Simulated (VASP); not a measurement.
# YPt (Pnma) in VASP: single point with PBE

Aim: the single point of YPt with PBE.

All numbers are computed with VASP 6.6.1; they aren't measurements. Logs are shortened: lines on timing, memory, paths and dates and some standing lists are left out, and cuts for length are marked.

### 1 Starting point

Symmetry: Pnma, No. 62, orthorhombic system. Conventional cell: a = 7.046 Å, b = 4.514 Å, c = 5.552 Å, α = 90.00°, β = 90.00°, γ = 90.00°. Y (site symmetry m) is surrounded by 7 Pt at 2.87 to 3.02 Å. Pt (site symmetry m) has 7 Y at 2.87 to 3.02 Å and 2 Pt at 2.89 Å as nearest neighbours.

The cell comes from a database or a generator and needn't be the stable form of this composition.

### 2 Single point, PBE

INCAR reads:

```
SYSTEM = YPt
PREC = Accurate
ENCUT = 520
EDIFF = 1E-6
ISMEAR = 0
SIGMA = 0.1
LREAL = .False.
LASPH = .True.
NELM = 100
ALGO = Fast
ISIF = 2
LWAVE = .False.
LCHARG = .False.
GGA = PE
NBANDS = 52
```

KPOINTS reads:

```
Automatic mesh
0
Gamma
  4 4 4
  0 0 0
```

POSCAR reads:

```
YPt
1.0
    7.0462341300      0.0000000000      0.0000000000
    0.0000000000      4.5136933300      0.0000000000
    0.0000000000      0.0000000000      5.5521316500
Y Pt
4 4
Direct
    0.1819799800      0.2500000000      0.6396335400
    0.8180199900      0.7500000000      0.3603664600
    0.3180200200      0.7500000000      0.1396335400
    0.6819800100      0.2500000000      0.8603664600
    0.0428388100      0.2500000000      0.1528810400
    0.9571611900      0.7500000000      0.8471189700
    0.4571611900      0.7500000000      0.6528810300
    0.5428388100      0.2500000000      0.3471189700
```

Potentials or basis: VASP PAW PBE potentials, release 64 (Y_sv, Pt).

On the command line:

```console
$ cat potpaw_PBE.64/Y_sv/POTCAR potpaw_PBE.64/Pt/POTCAR > POTCAR
$ mpirun -np 1 vasp_std > vasp.out
```

OUTCAR:

```text
SYSTEM = YPt
   PREC = Accurate
   ENCUT = 520
   EDIFF = 1E-6
   ISMEAR = 0
   LREAL = .False.
   LASPH = .True.
   NELM = 100
   ISIF = 2
   GGA = PE

 ion  position               nearest neighbor table
   1  0.182  0.250  0.640-   5 2.87   7 2.98   7 2.98   6 2.99   6 2.99   5 3.01   8 3.02   3 3.70
                             3 3.70   3 3.70   3 3.70   4 3.73   4 3.73   2 3.75   2 3.75
   2  0.818  0.750  0.360-   6 2.87   8 2.98   8 2.98   5 2.99   5 2.99   6 3.01   7 3.02   4 3.70
                             4 3.70   4 3.70   4 3.70   3 3.73   3 3.73   1 3.75   1 3.75
   3  0.318  0.750  0.140-   7 2.87   5 2.98   5 2.98   8 2.99   8 2.99   7 3.01   6 3.02   1 3.70
                             1 3.70   1 3.70   1 3.70   2 3.73   2 3.73   4 3.75   4 3.75
   4  0.682  0.250  0.860-   8 2.87   6 2.98   6 2.98   7 2.99   7 2.99   8 3.01   5 3.02   2 3.70
                             2 3.70   2 3.70   2 3.70   1 3.73   1 3.73   3 3.75   3 3.75
   5  0.043  0.250  0.153-   1 2.87   6 2.89   6 2.89   3 2.98   3 2.98   2 2.99   2 2.99   1 3.01
                             4 3.02
   6  0.957  0.750  0.847-   2 2.87   5 2.89   5 2.89   4 2.98   4 2.98   1 2.99   1 2.99   2 3.01
                             3 3.02
   7  0.457  0.750  0.653-   3 2.87   8 2.89   8 2.89   1 2.98   1 2.98   4 2.99   4 2.99   3 3.01
                             2 3.02
   8  0.543  0.250  0.347-   4 2.87   7 2.89   7 2.89   2 2.98   2 2.98   3 2.99   3 2.99   4 3.01
                             1 3.02

  LATTYP: Found a simple orthorhombic cell.
 ALAT       =     4.5136933300
 B/A-ratio  =     1.2300639951
 C/A-ratio  =     1.5610795007

  Lattice vectors:

 A1 = (   0.0000000000,   4.5136933300,   0.0000000000)
 A2 = (   0.0000000000,   0.0000000000,   5.5521316500)
 A3 = (   7.0462341300,   0.0000000000,   0.0000000000)

Analysis of symmetry for initial positions (statically):
=====================================================================
 Subroutine PRICEL returns:
 Original cell was already a primitive cell.

 Routine SETGRP: Setting up the symmetry group for a
 simple orthorhombic supercell.

 Subroutine GETGRP returns: Found  8 space group operations
 (whereof  2 operations were pure point group operations)
 out of a pool of  8 trial point group operations.

The static configuration has the point symmetry S_2 .
 The point group associated with its full space group is D_2h.

Analysis of symmetry for dynamics (positions and initial velocities):
=====================================================================
 Subroutine PRICEL returns:
 Original cell was already a primitive cell.

 Routine SETGRP: Setting up the symmetry group for a
 simple orthorhombic supercell.

 Subroutine GETGRP returns: Found  8 space group operations
 (whereof  2 operations were pure point group operations)
[... 124 lines left out ...]
   TEBEG  =    0.0;   TEEND  =   0.0 temperature during run
   PSTRESS=    0.0 pullay stress
   NELECT =      84.0000    total number of electrons
   NUPDOWN=      -1.0000    fix difference up-down
   EMIN   =  10.00;   EMAX   =-10.00  energy-range for DOS
   EFERMI =   0.00;   METHOD = LEGACY
   ISMEAR =     0;   SIGMA  =   0.10  broadening in eV -4-tet -1-fermi 0-gaus
   EFERMI_NEDOS =   21; number of points for ismear=-14 and -15
   IALGO  =     68    algorithm
   IMIX   =      4    mixing-type and parameters
     AMIX     =   0.40;   BMIX     =  1.00
     AMIX_MAG =   1.60;   BMIX_MAG =  1.00
  volume/ion in A,a.u.               =      22.07       148.96
  Fermi-wavevector in a.u.,A,eV,Ry     =   1.277963  2.415000 22.220893  1.633190
  Thomas-Fermi vector in A             =   2.410533
   LORBIT       =      0    0 simple, 1 ext, 2 COOP (PROOUT), +10 PAW based schemes
   GGA     = PE    functional components
   LHFCALC =     F    Hartree Fock is set to
   AEXX    =    0.0000 exact exchange contribution
   IVDW    =     0    specifies the selected vdW correction
   LEPSILON=     F    determine dielectric tensor
   LRPA    =     F    only Hartree local field effects (RPA)
 non-spin polarized calculation
 RMM-DIIS sequential band-by-band and
 Gauss-broadening in eV      SIGMA  =   0.10
  energy-cutoff  :      520.00
  volume of cell :      176.58
 maximum number of plane-waves:      4799
 NGX is ok and might be reduce to    54
   NGX = 27   NGY = 17   NGZ = 21

 number of electron      84.0000009 magnetization

 Free energy of the ion-electron system (eV)
  ---------------------------------------------------
  ext. energy  EPLUGINS =         0.00000000
  ---------------------------------------------------
  free energy    TOTEN  =       -60.26487261 eV

  energy without entropy =      -60.24541450  energy(sigma->0) =      -60.25514355

 E-fermi :   6.2481     XC(G=0): -11.1035

 val. band max:        6.2334266966   @ k =   0.0000   0.0000   0.0000
 cond. band min:       6.2866503169   @ k =   0.2500   0.5000   0.5000
 fundamental gap:      0.0532236203
 Fermi energy:         6.2481125759

 k-point     1 :       0.0000    0.0000    0.0000
  band No.  band energies     occupation
      1     -36.3038      2.00000
      2     -36.2756      2.00000
      3     -36.2610      2.00000
      4     -36.2594      2.00000
      5     -16.4972      2.00000
      6     -16.4412      2.00000
[... 1309 lines left out ...]
     51       9.0359      0.00000
     52       9.0361      0.00000

 [... further k-points ...]
[... 5 lines left out ...]
  --------------------------------------------------------------------------------------
  -------------------------------------------------------------------------------------
  Total        0.8604914      1.7831543      1.5260776      0.0000000      0.0000000      0.0000000
  in kB        7.8074324     16.1789613     13.8464462      0.0000000      0.0000000      0.0000000
  external PRESSURE =      12.6109466 kB  Pullay stress =       0.0000000 kB

 VOLUME and BASIS-vectors are now :
 -----------------------------------------------------------------------------
  energy-cutoff  :      520.00
  volume of cell :      176.58
      direct lattice vectors                 reciprocal lattice vectors
     7.046234130  0.000000000  0.000000000     0.141919780  0.000000000  0.000000000
     0.000000000  4.513693330  0.000000000     0.000000000  0.221548060  0.000000000
     0.000000000  0.000000000  5.552131650     0.000000000  0.000000000  0.180111003

 POSITION                                       TOTAL-FORCE (eV/Angst)
 -----------------------------------------------------------------------------------
      1.28227      1.12842      3.55133         0.011425      0.000000      0.011188
      5.76396      3.38527      2.00080        -0.011425      0.000000     -0.011188
      2.24084      3.38527      0.77526        -0.011425      0.000000      0.011188
      4.80539      1.12842      4.77687         0.011425      0.000000     -0.011188
      0.30185      1.12842      0.84882        -0.029372      0.000000      0.033825
      6.74438      3.38527      4.70332         0.029372      0.000000     -0.033825
      3.22126      3.38527      3.62488         0.029372      0.000000      0.033825
      3.82497      1.12842      1.92725        -0.029372      0.000000     -0.033825
 -----------------------------------------------------------------------------------
    total drift:                                0.000090     -0.000024     -0.000055

  FREE ENERGIE OF THE ION-ELECTRON SYSTEM (eV)
  ---------------------------------------------------
  free  energy   TOTEN  =       -60.2648726054 eV

  energy  without entropy=      -60.2454144991  energy(sigma->0) =      -60.25514355
```

OSZICAR:

```text
N       E                     dE             d eps       ncg     rms          rms(c)
DAV:   1     0.532924012661E+03    0.53292E+03   -0.41842E+04  2808   0.158E+03
DAV:   2    -0.186506321797E+02   -0.55157E+03   -0.52665E+03  3088   0.384E+02
DAV:   3    -0.590030291426E+02   -0.40352E+02   -0.39511E+02  4252   0.714E+01
DAV:   4    -0.622342744433E+02   -0.32312E+01   -0.32201E+01  4200   0.168E+01
DAV:   5    -0.623456599563E+02   -0.11139E+00   -0.11135E+00  3940   0.314E+00    0.649E+01
RMM:   6    -0.606928219976E+02    0.16528E+01   -0.18705E+00  3003   0.614E+00    0.403E+01
RMM:   7    -0.603342885277E+02    0.35853E+00   -0.45518E+00  4031   0.795E+00    0.589E+00
RMM:   8    -0.602957575636E+02    0.38531E-01   -0.43642E-01  3928   0.257E+00    0.291E+00
RMM:   9    -0.602596444763E+02    0.36113E-01   -0.18607E-01  3696   0.173E+00    0.609E-01
RMM:  10    -0.602642009805E+02   -0.45565E-02   -0.56923E-02  4629   0.626E-01    0.580E-01
RMM:  11    -0.602666203568E+02   -0.24194E-02   -0.15119E-02  5128   0.311E-01    0.120E+00
RMM:  12    -0.602650326736E+02    0.15877E-02   -0.25920E-03  4307   0.279E-01    0.327E-01
RMM:  13    -0.602649287173E+02    0.10396E-03   -0.12090E-03  5006   0.141E-01    0.209E-01
RMM:  14    -0.602649000609E+02    0.28656E-04   -0.42841E-04  5119   0.585E-02    0.109E-01
RMM:  15    -0.602648802054E+02    0.19855E-04   -0.13409E-04  4857   0.459E-02    0.627E-02
RMM:  16    -0.602648766765E+02    0.35289E-05   -0.56910E-05  4990   0.223E-02    0.410E-02
RMM:  17    -0.602648723669E+02    0.43096E-05   -0.21668E-05  4331   0.188E-02    0.107E-02
RMM:  18    -0.602648726054E+02   -0.23847E-06   -0.88466E-06  3623   0.942E-03
   1 F= -.60264873E+02 E0= -.60255144E+02  d E =-.194581E-01
```

stdout:

```text
POSCAR found type information on POSCAR Y Pt
 POSCAR found :  2 types and       8 ions
 scaLAPACK will be used
 LDA part: xc-table for (Slater+PW92), standard interpolation
 POSCAR, INCAR and KPOINTS ok, starting setup
 FFT: planning ... GRIDC
 FFT: planning ... GRID_SOFT
 FFT: planning ... GRID
 WAVECAR not read
 entering main loop
WARNING in EDDRMM: call to ZHEGV failed, returncode =   8  4     19
WARNING in EDDRMM: call to ZHEGV failed, returncode =   8  4     20
WARNING in EDDRMM: call to ZHEGV failed, returncode =   6  3     29
WARNING in EDDRMM: call to ZHEGV failed, returncode =   8  4     33
WARNING in EDDRMM: call to ZHEGV failed, returncode =   8  4     43
WARNING in EDDRMM: call to ZHEGV failed, returncode =   6  3     44
WARNING in EDDRMM: call to ZHEGV failed, returncode =   8  4     44
WARNING in EDDRMM: call to ZHEGV failed, returncode =   6  3     36
WARNING in EDDRMM: call to ZHEGV failed, returncode =   8  4     47
```

Wall time 9.8 min (1 thread of AMD EPYC 7R43 (Zen 3), shared host); peak memory 0.37 GiB.

Results:

| Item | Value |
| --- | --- |
| Free energy | -60.2649 eV |
| Pressure | 1.3 GPa |
| Largest force | 0.045 eV/Å |
| Band gap on the k mesh | none (metal or under the smearing width) |

Forces in eV/Å, atoms in the order of the input:
```
Y    0.011  0.000  0.011
Y   -0.011  0.000 -0.011
Y   -0.011  0.000  0.011
Y    0.011  0.000 -0.011
Pt  -0.029  0.000  0.034
Pt   0.029  0.000 -0.034
Pt   0.029  0.000  0.034
Pt  -0.029  0.000 -0.034
```

The run has no spin-orbit coupling, so splittings on Pt are missing.
